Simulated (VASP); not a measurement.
# KNaICl (P4mm) in VASP: a series of runs

KNaICl is run at these levels: PBEsol; tasks: single point.

All numbers are computed with VASP 6.6.1; they aren't measurements. Logs are shortened: lines on timing, memory, paths and dates and some standing lists are left out, and cuts for length are marked.

**1. The cell of the first run**

Symmetry: P4mm, No. 99, tetragonal system. Conventional cell: a = 4.308 Å, b = 4.308 Å, c = 6.685 Å, α = 90.00°, β = 90.00°, γ = 90.00°. K (site symmetry 4mm) has 4 Cl at 3.05 Å and 2 I at 3.34 to 3.35 Å within 4.0 Å. Within 4.0 Å of Na (site symmetry 4mm) lie 4 I at 3.05 Å and 2 Cl at 3.12 to 3.56 Å. I (site symmetry 4mm) has 4 Na at 3.05 Å and 2 K at 3.34 to 3.35 Å within 4.0 Å. Within 4.0 Å of Cl (site symmetry 4mm) lie 4 K at 3.05 Å and 2 Na at 3.12 to 3.56 Å.

**2. Single point, PBEsol (atoms displaced along a vibrational mode, the cell strained)**

Contents of INCAR:

```
ALGO = Normal
EDIFF = 1E-6
ENCUT = 500
GGA = PS
GGA_COMPAT = False
ISIF = 2
ISMEAR = 0
LASPH = True
LCHARG = True
LELF = True
LREAL = False
LVHAR = True
LWAVE = False
NBANDS = 23
NELM = 120
PREC = Accurate
SIGMA = 0.05
```

Contents of KPOINTS:

```
k-points
0
Gamma
  4 4 2
```

Contents of POSCAR:

```
KNaICl
1.0
    4.3079250866      0.0000000000      0.0000000000
    0.0000000000      4.3079250866      0.0000000000
    0.0000000000      0.0000000000      6.6848318089
K Na I Cl
1 1 1 1
Direct
    0.5000000000      0.5000000000      0.4999384545
    0.0000000000      0.0000000000     -0.0209429353
    0.5000000000      0.5000000000      0.0005249467
    0.0000000000      0.0000000000      0.5117704231
```

Potentials or basis: VASP PAW PBE potentials, release 64 (K_sv, Na_pv, I, Cl).

Command:

```sh
cat potpaw_PBE.64/K_sv/POTCAR potpaw_PBE.64/Na_pv/POTCAR potpaw_PBE.64/I/POTCAR potpaw_PBE.64/Cl/POTCAR > POTCAR
mpirun -np 1 vasp_std > vasp.out
```

OUTCAR:

```text
EDIFF = 1E-6
   ENCUT = 500
   GGA = PS
   ISIF = 2
   ISMEAR = 0
   LASPH = True
   LREAL = False
   NELM = 120
   PREC = Accurate

 ion  position               nearest neighbor table
   1  0.500  0.500  0.500-   4 3.05   4 3.05   4 3.05   4 3.05   3 3.34   3 3.35
   2  0.000  0.000  0.979-   3 3.05   3 3.05   3 3.05   3 3.05
   3  0.500  0.500  0.001-   2 3.05   2 3.05   2 3.05   2 3.05   1 3.34   1 3.35
   4  0.000  0.000  0.512-   1 3.05   1 3.05   1 3.05   1 3.05

  LATTYP: Found a simple tetragonal cell.
 ALAT       =     4.3079250866
 C/A-ratio  =     1.5517521021

  Lattice vectors:

 A1 = (   4.3079250866,   0.0000000000,   0.0000000000)
 A2 = (   0.0000000000,   4.3079250866,   0.0000000000)
 A3 = (   0.0000000000,   0.0000000000,   6.6848318089)

Analysis of symmetry for initial positions (statically):
=====================================================================
 Subroutine PRICEL returns:
 Original cell was already a primitive cell.

 Routine SETGRP: Setting up the symmetry group for a
 simple tetragonal supercell.

 Subroutine GETGRP returns: Found  8 space group operations
 (whereof  8 operations were pure point group operations)
 out of a pool of 16 trial point group operations.

The static configuration has the point symmetry C_4v.

Analysis of symmetry for dynamics (positions and initial velocities):
=====================================================================
 Subroutine PRICEL returns:
 Original cell was already a primitive cell.

 Routine SETGRP: Setting up the symmetry group for a
 simple tetragonal supercell.

 Subroutine GETGRP returns: Found  8 space group operations
 (whereof  8 operations were pure point group operations)
 out of a pool of 16 trial point group operations.

The dynamic configuration has the point symmetry C_4v.

 Subroutine INISYM returns: Found  8 space group operations
 (whereof  8 operations are pure point group operations),
 and found     1 'primitive' translations

----------------------------------------------------------------------------------------

                                     Primitive cell

  volume of cell :     124.0586

  direct lattice vectors                    reciprocal lattice vectors
     4.307925087  0.000000000  0.000000000     0.232130313  0.000000000  0.000000000
     0.000000000  4.307925087  0.000000000     0.000000000  0.232130313  0.000000000
     0.000000000  0.000000000  6.684831809     0.000000000  0.000000000  0.149592395

  length of vectors
     4.307925087  4.307925087  6.684831809     0.232130313  0.232130313  0.149592395

  position of ions in fractional coordinates (direct lattice)
     0.500000000  0.500000000  0.499938454
     0.000000000  0.000000000  0.979057065
     0.500000000  0.500000000  0.000524947
     0.000000000  0.000000000  0.511770423

  ion indices of the primitive-cell ions
   primitive index   ion index
                 1           1
                 2           2
                 3           3
                 4           4

----------------------------------------------------------------------------------------

 KPOINTS: k-points

Automatic generation of k-mesh.
 Grid dimensions read from file:
 generate k-points for:    4    4    2

 Generating k-lattice:

  Cartesian coordinates                     Fractional coordinates (reciprocal lattice)
     0.058032578  0.000000000  0.000000000     0.250000000  0.000000000  0.000000000
     0.000000000  0.058032578  0.000000000     0.000000000  0.250000000  0.000000000
     0.000000000  0.000000000  0.074796197     0.000000000  0.000000000  0.500000000

  Length of vectors
     0.058032578  0.058032578  0.074796197

  Shift w.r.t. Gamma in fractional coordinates (k-lattice)
     0.000000000  0.000000000  0.000000000

 Subroutine IBZKPT returns following result:
 ===========================================

 Found     12 irreducible k-points:

 Following reciprocal coordinates:
            Coordinates               Weight
  0.000000  0.000000  0.000000      1.000000
  0.250000  0.000000  0.000000      4.000000
  0.500000  0.000000  0.000000      2.000000
  0.250000  0.250000  0.000000      4.000000
  0.500000  0.250000  0.000000      4.000000
  0.500000  0.500000  0.000000      1.000000
  0.000000  0.000000  0.500000      1.000000
  0.250000  0.000000  0.500000      4.000000
  0.500000  0.000000  0.500000      2.000000
  0.250000  0.250000  0.500000      4.000000
  0.500000  0.250000  0.500000      4.000000
  0.500000  0.500000  0.500000      1.000000
   k-points           NKPTS =     12   k-points in BZ     NKDIM =     12   number of bands    NBANDS=     23
   number of dos      NEDOS =    301   number of ions     NIONS =      4
   total plane-waves  NPLWV =  51200
   dimension x,y,z NGX =    32 NGY =   32 NGZ =   50
   dimension x,y,z NGXF=    64 NGYF=   64 NGZF=  100
   ions per type =               1   1   1   1
   NGX,Y,Z   is equivalent  to a cutoff of  12.35, 12.35, 12.43 a.u.
   NGXF,Y,Z  is equivalent  to a cutoff of  24.70, 24.70, 24.87 a.u.
 SYSTEM =  unknown system
   PREC   = accura    normal or accurate (medium, high low for compatibility)
   ISTART =      0    job   : 0-new  1-cont  2-samecut
   ICHARG =      2    charge: 1-file 2-atom 10-const
   ISPIN  =      1    spin polarized calculation?
   LNONCOLLINEAR =      F non collinear calculations
   LSORBIT =      F    spin-orbit coupling
   LASPH  =      T    aspherical Exc in radial PAW
   ENCUT  =  500.0 eV  36.75 Ry    6.06 a.u.   7.85  7.85 12.19*2*pi/ulx,y,z
   NELM   =    120;   NELMIN=  2; NELMDL= -5     # of ELM steps
   EDIFF  = 0.1E-05   stopping-criterion for ELM
   LREAL  =      F    real-space projection
   EDIFFG = 0.1E-04   stopping-criterion for IOM
   NSW    =      0    number of steps for IOM
   IBRION =     -1    ionic relax: 0-MD 1-quasi-New 2-CG
   NFREE  =      0    steps in history (QN), initial steepest desc. (CG)
   ISIF   =      2    stress and relaxation
   ISYM   =      2    0-nonsym 1-usesym 2-fastsym
   POTIM  = 0.5000    time-step for ionic-motion
   TEBEG  =    0.0;   TEEND  =   0.0 temperature during run
   PSTRESS=    0.0 pullay stress
   NELECT =      30.0000    total number of electrons
   NUPDOWN=      -1.0000    fix difference up-down
   EMIN   =  10.00;   EMAX   =-10.00  energy-range for DOS
   EFERMI =   0.00;   METHOD = LEGACY
   ISMEAR =     0;   SIGMA  =   0.05  broadening in eV -4-tet -1-fermi 0-gaus
   EFERMI_NEDOS =   21; number of points for ismear=-14 and -15
   IALGO  =     38    algorithm
   IMIX   =      4    mixing-type and parameters
     AMIX     =   0.40;   BMIX     =  1.00
     AMIX_MAG =   1.60;   BMIX_MAG =  1.00
  volume/ion in A,a.u.               =      31.01       209.30
  Fermi-wavevector in a.u.,A,eV,Ry     =   1.019936  1.927400 14.153730  1.040270
  Thomas-Fermi vector in A             =   2.153478
   LORBIT       =      0    0 simple, 1 ext, 2 COOP (PROOUT), +10 PAW based schemes
   GGA     = PS    functional components
   LHFCALC =     F    Hartree Fock is set to
   AEXX    =    0.0000 exact exchange contribution
   IVDW    =     0    specifies the selected vdW correction
   LEPSILON=     F    determine dielectric tensor
   LRPA    =     F    only Hartree local field effects (RPA)
 non-spin polarized calculation
 Gauss-broadening in eV      SIGMA  =   0.05
  energy-cutoff  :      500.00
  volume of cell :      124.06
 maximum number of plane-waves:      3172
 NGX is ok and might be reduce to    32
   NGX = 15   NGY = 15   NGZ = 25

 number of electron      29.9999983 magnetization

 Free energy of the ion-electron system (eV)
  ---------------------------------------------------
  ext. energy  EPLUGINS =         0.00000000
  ---------------------------------------------------
  free energy    TOTEN  =       -12.48550125 eV

  energy without entropy =      -12.48550125  energy(sigma->0) =      -12.48550125

 E-fermi :   0.0646     XC(G=0):  -7.9649

 val. band max:       -0.1553776132   @ k =   0.5000   0.0000   0.0000
 cond. band min:       3.9859896183   @ k =   0.0000   0.0000   0.0000
 fundamental gap:      4.1413672314
 Fermi energy:         0.0645900022

 k-point     1 :       0.0000    0.0000    0.0000
  band No.  band energies     occupation
      1     -27.5912      2.00000
      2     -22.1127      2.00000
      3     -22.1127      2.00000
      4     -22.1047      2.00000
      5     -12.6745      2.00000
      6     -11.2819      2.00000
[... 15 lines left out ...]
     22       8.3663      0.00000
     23       8.9735      0.00000

 k-point     2 :       0.2500    0.0000    0.0000
  band No.  band energies     occupation
      1     -27.5881      2.00000
      2     -22.1163      2.00000
      3     -22.1120      2.00000
      4     -22.1045      2.00000
      5     -12.7912      2.00000
      6     -11.2752      2.00000
[... 15 lines left out ...]
     22       8.8461      0.00000
     23       8.9652      0.00000

 k-point     3 :       0.5000    0.0000    0.0000
  band No.  band energies     occupation
      1     -27.5850      2.00000
      2     -22.1200      2.00000
      3     -22.1113      2.00000
      4     -22.1042      2.00000
      5     -12.8935      2.00000
      6     -11.2680      2.00000
[... 15 lines left out ...]
     22       8.7755      0.00000
     23       8.9333      0.00000

 k-point     4 :       0.2500    0.2500    0.0000
  band No.  band energies     occupation
      1     -27.5852      2.00000
      2     -22.1157      2.00000
      3     -22.1151      2.00000
      4     -22.1043      2.00000
      5     -12.7753      2.00000
      6     -11.2687      2.00000
[... 15 lines left out ...]
     22       9.0584      0.00000
     23       9.3342      0.00000

 k-point     5 :       0.5000    0.2500    0.0000
  band No.  band energies     occupation
      1     -27.5823      2.00000
      2     -22.1188      2.00000
      3     -22.1144      2.00000
      4     -22.1041      2.00000
      5     -12.7639      2.00000
      6     -11.2621      2.00000
[... 15 lines left out ...]
     22      10.0386      0.00000
     23      10.1942      0.00000

 k-point     6 :       0.5000    0.5000    0.0000
  band No.  band energies     occupation
      1     -27.5797      2.00000
      2     -22.1175      2.00000
      3     -22.1175      2.00000
      4     -22.1039      2.00000
      5     -12.6024      2.00000
      6     -11.2563      2.00000
[... 15 lines left out ...]
     22       9.9291      0.00000
     23       9.9293      0.00000

 k-point     7 :       0.0000    0.0000    0.5000
  band No.  band energies     occupation
      1     -27.5912      2.00000
      2     -22.1127      2.00000
      3     -22.1127      2.00000
      4     -22.1048      2.00000
      5     -12.6688      2.00000
      6     -11.5787      2.00000
[... 15 lines left out ...]
     22       9.0898      0.00000
     23       9.1108      0.00000

 k-point     8 :       0.2500    0.0000    0.5000
  band No.  band energies     occupation
      1     -27.5880      2.00000
      2     -22.1163      2.00000
      3     -22.1120      2.00000
      4     -22.1046      2.00000
      5     -12.7877      2.00000
      6     -11.5375      2.00000
[... 15 lines left out ...]
     22       8.9126      0.00000
     23       9.0826      0.00000

 k-point     9 :       0.5000    0.0000    0.5000
  band No.  band energies     occupation
      1     -27.5849      2.00000
      2     -22.1200      2.00000
      3     -22.1113      2.00000
      4     -22.1043      2.00000
      5     -12.8915      2.00000
      6     -11.4985      2.00000
[... 15 lines left out ...]
     22       9.4796      0.00000
     23       9.6556      0.00000

 k-point    10 :       0.2500    0.2500    0.5000
  band No.  band energies     occupation
      1     -27.5852      2.00000
      2     -22.1157      2.00000
      3     -22.1151      2.00000
      4     -22.1044      2.00000
      5     -12.7725      2.00000
      6     -11.5052      2.00000
[... 15 lines left out ...]
     22       9.0355      0.00000
     23       9.0766      0.00000

 k-point    11 :       0.5000    0.2500    0.5000
  band No.  band energies     occupation
      1     -27.5823      2.00000
      2     -22.1188      2.00000
      3     -22.1144      2.00000
      4     -22.1042      2.00000
      5     -12.7621      2.00000
      6     -11.4747      2.00000
[... 15 lines left out ...]
     22       9.6677      0.00000
     23       9.7069      0.00000

 k-point    12 :       0.5000    0.5000    0.5000
  band No.  band energies     occupation
      1     -27.5797      2.00000
      2     -22.1175      2.00000
      3     -22.1175      2.00000
      4     -22.1040      2.00000
      5     -12.6008      2.00000
      6     -11.4518      2.00000
[... 15 lines left out ...]
     22       9.2135      0.00000
     23      10.0482      0.00000

------------------------ aborting loop because EDIFF is reached ----------------------------------------

  FORCE on cell =-STRESS in cart. coord.  units (eV):
  Direction    XX          YY          ZZ          XY          YZ          ZX
  --------------------------------------------------------------------------------------
  -------------------------------------------------------------------------------------
  Total        1.3170331      1.3170331      0.3418899      0.0000000     -0.0000000      0.0000000
  in kB       17.0090669     17.0090669      4.4153999      0.0000000     -0.0000000      0.0000000
  external PRESSURE =      12.8111779 kB  Pullay stress =       0.0000000 kB

 VOLUME and BASIS-vectors are now :
 -----------------------------------------------------------------------------
  energy-cutoff  :      500.00
  volume of cell :      124.06
      direct lattice vectors                 reciprocal lattice vectors
     4.307925087  0.000000000  0.000000000     0.232130313  0.000000000  0.000000000
     0.000000000  4.307925087  0.000000000     0.000000000  0.232130313  0.000000000
     0.000000000  0.000000000  6.684831809     0.000000000  0.000000000  0.149592395

 POSITION                                       TOTAL-FORCE (eV/Angst)
 -----------------------------------------------------------------------------------
      2.15396      2.15396      3.34200         0.000000      0.000000     -0.011627
      0.00000      0.00000      6.54483         0.000000     -0.000000     -0.110867
      2.15396      2.15396      0.00351         0.000000      0.000000      0.033516
      0.00000      0.00000      3.42110         0.000000     -0.000000      0.088978
 -----------------------------------------------------------------------------------
    total drift:                                0.000000     -0.000000     -0.001032

  FREE ENERGIE OF THE ION-ELECTRON SYSTEM (eV)
  ---------------------------------------------------
  free  energy   TOTEN  =       -12.4855012451 eV

  energy  without entropy=      -12.4855012451  energy(sigma->0) =      -12.48550125
```

Wall time 24 s (1 thread of Intel Xeon 8481C, shared host); peak memory 0.24 GiB.

Results:

- Free energy: -12.4855 eV
- Pressure: 1.3 GPa
- Largest force: 0.111 eV/Å
- Band gap on the k mesh: 4.14 eV (least direct gap 4.20 eV)

Forces on the atoms (eV/Å):
```
K    0.000  0.000 -0.012
Na   0.000  0.000 -0.111
I    0.000  0.000  0.034
Cl   0.000  0.000  0.089
```

Stress tensor (GPa, compression positive):
```
1.70 0.00 0.00
0.00 1.70 0.00
0.00 0.00 0.44
```

Levels at points of the mesh, in eV from the valence-band top:
```tsv
k point	band 13	band 14	band 15	band 16	band 17	band 18
(0.00, 0.00, 0.00)	-0.15	-0.06	-0.06	4.14	5.84	6.33
(0.50, 0.00, 0.00)	-0.79	-0.53	0.00	6.26	6.35	7.38
(0.50, 0.50, 0.00)	-0.75	-0.75	-0.25	4.88	5.64	5.64
(0.00, 0.00, 0.50)	-0.52	-0.16	-0.16	5.16	6.38	6.43
(0.50, 0.00, 0.50)	-0.63	-0.55	-0.02	5.53	6.06	8.44
(0.50, 0.50, 0.50)	-0.91	-0.89	-0.59	5.51	7.15	7.15
```

Caveat: the k points lie up to 0.47 Å⁻¹ apart; the cell differs from its parent crystal (atoms displaced along a vibrational mode, the cell strained); the PAW data sets were made with another functional, which shifts forces and pressure a little; spin-orbit coupling is left out, which moves the levels of the heavy elements. A k mesh can miss the band edges.

(Continued in part 2 of 2.)
